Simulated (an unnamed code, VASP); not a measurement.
**Cross-check of Se (Selenium) between VASP and the unnamed code**

One calculation is typed for both programs; each brings its own data sets. How far apart do they land? The cell is taken from a series of runs on this material, whose earlier steps may have relaxed, scaled, displaced or heated it; both programs get it as it stands.

Calculated with the unnamed code; plane waves, with VASP 6.6.1 beside it; PBEsol.

## 1. Starting point

The structure is trigonal, space group P3_121 (No. 152). The conventional cell has a = 4.044 Å, b = 4.044 Å, c = 5.118 Å, α = 90.00°, β = 90.00°, γ = 120.00°. Nearest to Se lie 2 Se at 2.44 Å.

## 2. The unnamed code: single point, PBEsol

The unnamed code runs on its default PAW (the set named soft_2) files.

A single point takes one fixed geometry, so differences don't come from the geometry; what else differs is listed under the comparison.

Contents of input.yaml:

```yaml
crystal:
  lattice:
    - [4.0435417894, 0.0, 0.0]
    - [-2.0217708947, 3.5018099109, 0.0]
    - [0.0, 0.0, 5.1176212719]
  atoms:
    - { symbol: Se, position: [0.2484428355, 0.0, 0.3333333333] }
    - { symbol: Se, position: [0.0, 0.2484428355, 0.6666666667] }
    - { symbol: Se, position: [0.7515571645, 0.7515571645, 0.0] }
kpoints:
  mp_grid: { grid: [6, 6, 5] }
  band_path:
    path:
      - [[0.0, 0.0, 0.0], [0.5, 0.0, 0.0], [0.33333333, 0.33333333, 0.0], [0.0, 0.0, 0.0], [0.0, 0.0, 0.5], [0.5, 0.0, 0.5], [0.33333333, 0.33333333, 0.5], [0.0, 0.0, 0.5]]
      - [[0.5, 0.0, 0.5], [0.5, 0.0, 0.0]]
      - [[0.33333333, 0.33333333, 0.0], [0.33333333, 0.33333333, 0.5]]
    npoints: 6
scf:
  occupations: { method: fixed }
  n_extra_bands: 7
hamiltonian:
  xc: pbesol
  pseudopotentials: { kind: paw }
output:
  optics:
    e_range: [0, 14]
    de: 0.025
    sigma: 0.1
    nscf_kmesh: { grid: [9, 9, 7] }
    kdotp_interpolation: "on"
    bands: { spectra_wanted_up_to: 14 }
  write_bands: true
```

Started as:

```sh
> dft run input.yaml --threads 4 --pin off --max-ram 8192MiB --backend cpu --events-out ev --progress --plain --runs-dir out
```

Numbers of over 12 decimals in the logs are rounded to 6 here.

Output:

```text
scf.n_extra_bands = 7 over 24 filled bands (N_el = 48.0): the run solves 31 bands
Engine: dft, aarch64-unknown-linux-gnu
Pseudopotentials: kind: paw
Pseudopotential: Se, paw, valence charge 16, recommended cutoff 420 eV (normal), Se.paw
Functional definition: PBEsol
  exchange = pbesol_x
  correlation = pbesol_c
Crystal: 3 atoms, lattice volume = 72.464 Å³
Basis set: ecut = 420 eV, 1409 PW (Γ)
Bands: 31, of which v1, the nominal top of the filled ones, is band 24 counted from 1 (23 counted from 0)
Symmetry: 6 space group operations
Space group: P3121 (ITA 152), of the structure as read, at distance tolerance 4.2e-5 Å
k-points: 27 of 180 (time reversal used)
Non-local potential: Se, projectors of the file, l = 0: 2, l = 1: 2, l = 2: 3, l = 3: 1
PAW form: soft (Blöchl's): semilocal exchange-correlation on the pseudo side does not see the compensation charge
PAW frozen core: Se, regenerated for the run's functional, and the local potential with it (the file was generated under x = pbe(κ = 0.804, μ = 0.219515), c = pbe(β = 0.066725))
PAW one-centre angular grid: Se, 590 points (default); XC on 64 Gauss nodes
Initial density: superposition of atomic densities (neutral atoms: chi_scale 0, normalization atom), corrected by the library's trained network
Initial wavefunctions: pseudopotential atomic-orbital guess
Functional: x = pbesol(κ = 0.804, μ = 0.123457), c = pbesol(β = 0.046)
SCF iter   1: F=—  HF=-16272.618712 eV  |F-HF|=—  |Δ(HF+E_count)|=         —  Δρ=2.79e-3  dr2=3.99e-3  ethr=1.77e-3  ⟨swp⟩=4.7  Hψ=2992  notcnv=0  defer=122
preconditioner: auto → Resta (q_TF=auto, 2.547 Å⁻¹)  ε∞=3.4  [insulator: Δε(μ)=0.889 eV  Ē_g=11.842 eV  n_scr=22 (ndim 8)  ℏωp=18.5 eV  f_vac=0.041  ε∞_Penn≈3.4]
SCF iter   2: F=—  HF=-16272.618319 eV  |F-HF|=—  |Δ(HF+E_count)|=   3.93e-4  Δρ=1.58e-3  dr2=1.33e-3  ethr=8.31e-6  ⟨swp⟩=3.0  Hψ=1755  notcnv=0  defer=135
SCF iter   3: F=—  HF=-16272.618627 eV  |F-HF|=—  |Δ(HF+E_count)|=   3.08e-4  Δρ=3.31e-4  dr2=9.08e-5  ethr=2.76e-6  ⟨swp⟩=2.0  Hψ=1062  notcnv=0  defer=135
SCF iter   4: F=—  HF=-16272.618678 eV  |F-HF|=—  |Δ(HF+E_count)|=   5.03e-5  Δρ=1.13e-4  dr2=9.91e-6  ethr=1.89e-7  ⟨swp⟩=3.0  Hψ=1422  notcnv=0  defer=71
SCF iter   5: F=—  HF=-16272.618688 eV  |F-HF|=—  |Δ(HF+E_count)|=   1.06e-5  Δρ=1.61e-5  dr2=1.70e-7  ethr=2.07e-8  ⟨swp⟩=2.0  Hψ=1018  notcnv=0  defer=62
SCF iter   6: F=—  HF=-16272.618689 eV  |F-HF|=—  |Δ(HF+E_count)|=   4.38e-7  Δρ=4.74e-6  dr2=1.66e-8  ethr=3.54e-10  ⟨swp⟩=2.0  Hψ=1423  notcnv=0  defer=62
SCF iter   7: F=—  HF=-16272.618689 eV  |F-HF|=—  |Δ(HF+E_count)|=   1.13e-9  Δρ=1.02e-6  dr2=6.37e-10  ethr=3.47e-11  ⟨swp⟩=2.0  Hψ=1423  notcnv=0  defer=62
SCF iter   8: F=—  HF=-16272.618689 eV  |F-HF|=—  |Δ(HF+E_count)|=  7.37e-10  Δρ=1.59e-7  dr2=1.61e-11  ethr=1.33e-12  ⟨swp⟩=2.0  Hψ=1423  notcnv=0  defer=62
SCF iter   9: F=-16272.618689 eV  HF=-16272.618689 eV  |F-HF|=5.46e-12  |Δ(HF+E_count)|=  1.82e-11  Δρ=2.19e-8  dr2=4.49e-13  ethr=1.00e-12  ⟨swp⟩=7.0  Hψ=2971  notcnv=0
SCF 1 converged in 9 iterations: F = -16272.618689 eV  dr2 = 4.49e-13
  greatest PAW one-centre occupation: 1.000 electrons in one spin orbital (limit 2), on the Se atom at site 2 (counted from 0), in its partial waves of l = 2
NSCF: frozen V_eff on 57 k-points
NSCF: frozen V_eff on 69 k-points
[...]
output.optics: what the bands over the 49 summed would add to eps1, eps2 and the energy-loss function is held between a lower and an upper bound (6 Lanczos steps). eps1, eps2 and their loss function (loss_summed_bands) are given on every row as the summed bands alone make them. Along an axis, on a row where the two bounds hold the loss function to about 1 % of the greater of itself and 0.5 % of |1/eps|, its cell (loss_completed) is given, with the completed eps1 and eps2 that it is formed of (a cell that is left empty reads nan in the table and null in the record). The two bounds hold it so along every axis on all 561 rows up to 14.000 eV. [rest of the remark cut]
SCF converged after 9 iterations
Free energy (F): -16272.618689 eV
Harris-Foulkes:  -16272.618689 eV  (|F-HF|=5.46e-12)
Internal energy: -16272.618689 eV  (E = F + TS)
E sigma→0 (E₀):  -16272.618689 eV
Fermi energy:    8.432844 eV
--- Per-component energies (eV) ---
  E_band       = -1159.642909
  E_kinetic    = 351.384262
  E_local      = -7153.341844  (includes V_loc(G=0)·N_el)
  E_nonlocal   = -1773.655097
  E_hartree    = 3529.669200
  E_xc         = -308.434881
  E_vxc        = -292.147555  (∫ρ·V_xc dr)
  E_paw        = -5605.712799  (= ΣΔE_a)
  E_vpaw       = 648.780737  (= ΣTr[D̂ρ^β])
  E_aug_tail   = -0.001814  (compensation charges beyond the density's cutoff)
  E_ewald      = -5315.551068
  E_core_change = 3.025351  (= ΣΔE_core)
  E_smearing   = -0.000000  (= −TS)
  E_closure    = -0.000000  (closes the sum)
  Σ components = -16272.618689   (vs F -16272.618689, Δ=0.00e0)
--- Band table (eV; the first three rows and the last of 27) ---
  k-point 0: bands = [... 20 lower, 5.0112, 6.5690, 6.5690, 7.9261, 9.9146, 9.9146, 10.5036, 14.7519, ... 3 higher]
  k-point 1: bands = [... 20 lower, 5.3968, 6.5716, 6.7856, 7.7816, 9.6369, 9.6840, 10.0953, 14.6386, ... 3 higher]
  k-point 2: bands = [... 20 lower, 5.4500, 6.8705, 7.0326, 7.3689, 9.3329, 9.4080, 9.5094, 14.0974, ... 3 higher]
  k-point 26: bands = [... 20 lower, 3.2431, 6.8229, 8.0078, 8.4328, 9.4252, 10.7665, 10.9546, 15.4533, ... 3 higher]
```

Wall time 57 s (4 threads of Arm Neoverse V2, shared host); peak memory 1.1 GiB.

The column dr2 measures how far the density is from self-consistency, as an energy; F and HF (Harris–Foulkes) agree once it is small.

## 3. VASP: single point, PBEsol

The same cell, functional and mesh now go to VASP, with its own data sets.

Lines of VASP's logs that name or quote its potential files are left out.

Contents of INCAR:

```
SYSTEM = Se
PREC = Accurate
ENCUT = 400
EDIFF = 1E-06
NELM = 120
ISMEAR = 0
SIGMA = 0.01
LREAL = .FALSE.
ALGO = Normal
GGA = PS
NBANDS = 15
LORBIT = 11
LWAVE = .FALSE.
LCHARG = .FALSE.
ISIF = 2
LASPH = .TRUE.
GGA_COMPAT = .FALSE.
EFERMI = MIDGAP
```

Contents of POSCAR:

```
Se
1.0
    4.0435417894      0.0000000000      0.0000000000
   -2.0217708947      3.5018099109      0.0000000000
    0.0000000000      0.0000000000      5.1176212719
Se
3
Direct
    0.2484428355      0.0000000000      0.3333333333
    0.0000000000      0.2484428355      0.6666666667
    0.7515571645      0.7515571645      0.0000000000
```

Contents of KPOINTS:

```
Automatic mesh
0
Gamma
6 6 5
0 0 0
```

PAW data sets: Se (PBE family, release 64).

Started as:

```sh
> mpirun -np 1 vasp_std
```

Output:

```text
[banner, memory and clock lines left out]
running    1 mpi-ranks, on    1 nodes
 distrk:  each k-point on    1 cores,    1 groups
 distr:  one band on    1 cores,    1 groups

 POSCAR found type information on POSCAR Se
 POSCAR found :  1 types and       3 ions
|                                                                             |
|               ----> ADVICE to this user running VASP <----                  |
|                                                                             |
|     You enforced a specific xc type in the INCAR file but a different       |
|     [... a line on the potential file left out ...]
|     I HOPE YOU KNOW WHAT YOU ARE DOING!                                     |
|                                                                             |

 LDA part: xc-table for (Slater+PW92), standard interpolation
 POSCAR, INCAR and KPOINTS ok, starting setup
 FFT: planning ... GRIDC
 FFT: planning ... GRID_SOFT
 FFT: planning ... GRID
 WAVECAR not read
 entering main loop
       N       E                     dE             d eps       ncg     rms          rms(c)
DAV:   1     0.687926698402E+02    0.68793E+02   -0.64179E+03   810   0.818E+02
DAV:   2    -0.755079845812E+01   -0.76343E+02   -0.72802E+02  1077   0.152E+02
DAV:   3    -0.116068576917E+02   -0.40561E+01   -0.40403E+01   936   0.394E+01
DAV:   4    -0.116322762111E+02   -0.25419E-01   -0.25398E-01  1076   0.372E+00
DAV:   5    -0.116324453775E+02   -0.16917E-03   -0.16916E-03   971   0.287E-01    0.708E+00
DAV:   6    -0.115776042955E+02    0.54841E-01   -0.30825E-02  1048   0.116E+00    0.435E+00
DAV:   7    -0.115578655547E+02    0.19739E-01   -0.60625E-02   943   0.158E+00    0.181E-01
DAV:   8    -0.115570268977E+02    0.83866E-03   -0.92210E-03   908   0.607E-01    0.984E-02
DAV:   9    -0.115570676412E+02   -0.40744E-04   -0.23282E-04  1139   0.108E-01    0.316E-02
DAV:  10    -0.115570686917E+02   -0.10504E-05   -0.26812E-05   950   0.358E-02    0.608E-03
DAV:  11    -0.115570690276E+02   -0.33592E-06   -0.60687E-06  1083   0.149E-02
   1 F= -.11557069E+02 E0= -.11557069E+02  d E =0.000000E+00
```

Hardware: 1 MPI rank of Intel Xeon Platinum 8375C at 2.90GHz (Ice Lake), shared host.

Parts of OUTCAR (step 3):

```text
ion  position               nearest neighbor table
   1  0.248  0.000  0.333-   3 2.44   2 2.44
   2  0.000  0.248  0.667-   3 2.44   1 2.44
   3  0.752  0.752  0.000-   1 2.44   2 2.44

  LATTYP: Found a hexagonal cell.
 ALAT       =     4.0435417894
 C/A-ratio  =     1.2656283868

 Subroutine GETGRP returns: Found  6 space group operations
 (whereof  2 operations were pure point group operations)

The static configuration has the point symmetry C_2 .
 The point group associated with its full space group is D_3 .

 Found     27 irreducible k-points:

   k-points           NKPTS =     27   k-points in BZ     NKDIM =     27   number of bands    NBANDS=     15

   dimension x,y,z NGX =    28 NGY =   28 NGZ =   36
   dimension x,y,z NGXF=    56 NGYF=   56 NGZF=   72

   ENCUT  =  400.0 eV  29.40 Ry    5.42 a.u.   6.59  6.59  8.35*2*pi/ulx,y,z

   NELECT =      18.0000    total number of electrons

 k-points in reciprocal lattice and weights: Automatic mesh
   0.00000000  0.00000000  0.00000000       0.006
   0.16666667  0.00000000  0.00000000       0.033
   0.33333333  0.00000000  0.00000000       0.033
   0.50000000  0.00000000  0.00000000       0.017
   0.16666667  0.16666667  0.00000000       0.033
   0.33333333  0.16666667  0.00000000       0.067
   0.33333333  0.33333333  0.00000000       0.011
   0.00000000  0.00000000  0.20000000       0.011
   0.16666667  0.00000000  0.20000000       0.033
[...]
-0.16666667  0.50000000  0.40000000       0.067
   0.33333333  0.33333333  0.40000000       0.022

 average (electrostatic) potential at core
       1 -55.0918       2 -55.0918       3 -55.0918

 E-fermi :   4.1381

 k-point     1 :       0.0000    0.0000    0.0000
  band No.  band energies     occupation
    ...
      5       0.2683      2.00000
      6       0.2683      2.00000
      7       1.8168      2.00000
      8       1.8168      2.00000
      9       3.1781      2.00000
     10       5.1671      0.00000
     11       5.1671      0.00000
     12       5.7617      0.00000
     13       9.9848      0.00000
     14       9.9848      0.00000
    ...

 k-point     2 :       0.1667    0.0000    0.0000
  band No.  band energies     occupation
    ...
      5      -0.3556      2.00000
      6       0.1374      2.00000
      7       2.0734      2.00000
      8       2.5120      2.00000
      9       2.9926      2.00000
     10       5.0093      0.00000
     11       5.1550      0.00000
     12       5.8260      0.00000
     13       9.5371      0.00000
     14       9.9188      0.00000
    ...

 k-point     3 :       0.3333    0.0000    0.0000
  band No.  band energies     occupation
    ...
      5      -1.0392      2.00000
      6      -0.2462      2.00000
      7       1.1813      2.00000
      8       2.3173      2.00000
      9       2.8031      2.00000
     10       5.1559      0.00000
     11       5.3750      0.00000
     12       7.0521      0.00000
     13       8.4347      0.00000
     14      10.8609      0.00000
    ...

  Total        0.0406289      0.0406289      0.0920181     -0.0000000      0.0000000     -0.0000000
  in kB        0.8983032      0.8983032      2.0345167     -0.0000000      0.0000000     -0.0000000
  external PRESSURE =       1.2770410 kB  Pullay stress =       0.0000000 kB

  energy-cutoff  :      400.00
  volume of cell :       72.46
      direct lattice vectors                 reciprocal lattice vectors
     4.043541789  0.000000000  0.000000000     0.247307942  0.142783307  0.000000000
    -2.021770895  3.501809911  0.000000000     0.000000000  0.285566614  0.000000000
     0.000000000  0.000000000  5.117621272     0.000000000  0.000000000  0.195403283

 POSITION                                       TOTAL-FORCE (eV/Angst)
 -----------------------------------------------------------------------------------
      1.00459      0.00000      1.70587         0.032486     -0.000000      0.000000
     -0.50229      0.87000      3.41175        -0.016243      0.028134      0.000000
      1.51948      2.63181      0.00000        -0.016243     -0.028134      0.000000
 -----------------------------------------------------------------------------------
    total drift:                               -0.000000     -0.000000      0.000000

  FREE ENERGIE OF THE ION-ELECTRON SYSTEM (eV)
  ---------------------------------------------------
  free  energy   TOTEN  =       -11.5570690276 eV

  energy  without entropy=      -11.5570690276  energy(sigma->0) =      -11.55706903

 total charge
# of ion       s       p       d       tot
------------------------------------------
    1        1.525   2.133   0.057   3.715
    2        1.525   2.133   0.057   3.715
    3        1.525   2.133   0.057   3.715
--------------------------------------------------
tot          4.575   6.400   0.171  11.146

[... 3 further parts left out ...]
```

The run ends at a pressure of 0.13 GPa, with forces up to 0.032 eV/Å.

## 4. Comparison

Known differences besides the potentials themselves: fixed occupations in the unnamed code, narrow Gaussian smearing in VASP; the data sets hold 48 valence electrons in the unnamed code (on its default PAW (the set named soft_2) files) and 18 in VASP; the cutoff is 420 eV in the unnamed code and 400 eV in VASP; the unnamed code makes its cores anew for this functional, VASP keeps those of its PBE data sets. Total energies have different zeros and are not compared.

The two programs side by side:

```tsv
quantity	unnamed code	VASP	difference
gap on the k mesh (eV)	0.900	0.898	+0.002
```

A gap on the mesh is an upper bound, since the band edges may lie between its points.

## 5. Summary of results

| Item | Value |
| --- | --- |
| difference in gap on the k mesh (single point, PBEsol) | 0.0018 eV |

What this shows: The difference in gap on the k mesh is 0.0018 eV (single point, PBEsol), within the 0.08 eV picked in this series as the mark of a large difference. The data sets hold unlike numbers of valence electrons (48 in the unnamed code and 18 in VASP), so part of the differences may come from the potentials. Such differences can come from data sets, numerical settings and the points named under the comparisons, not from the functional's error against experiment.

[Lines on the potential files, build, host, timing and source positions are cut from VASP's logs without a mark.]

[Logs are printed without paths, hosts, clocks, repeated set-up lines and the standing remarks that a program may print on its own settings, such as how far it seeks lower states.]

[Hosts, paths, dates, database ids (printed as entryN), source tags and the programs' standing remarks are cut or masked in the printed files.]

[VASP runs that did not converge can be left out without a line of their own.]
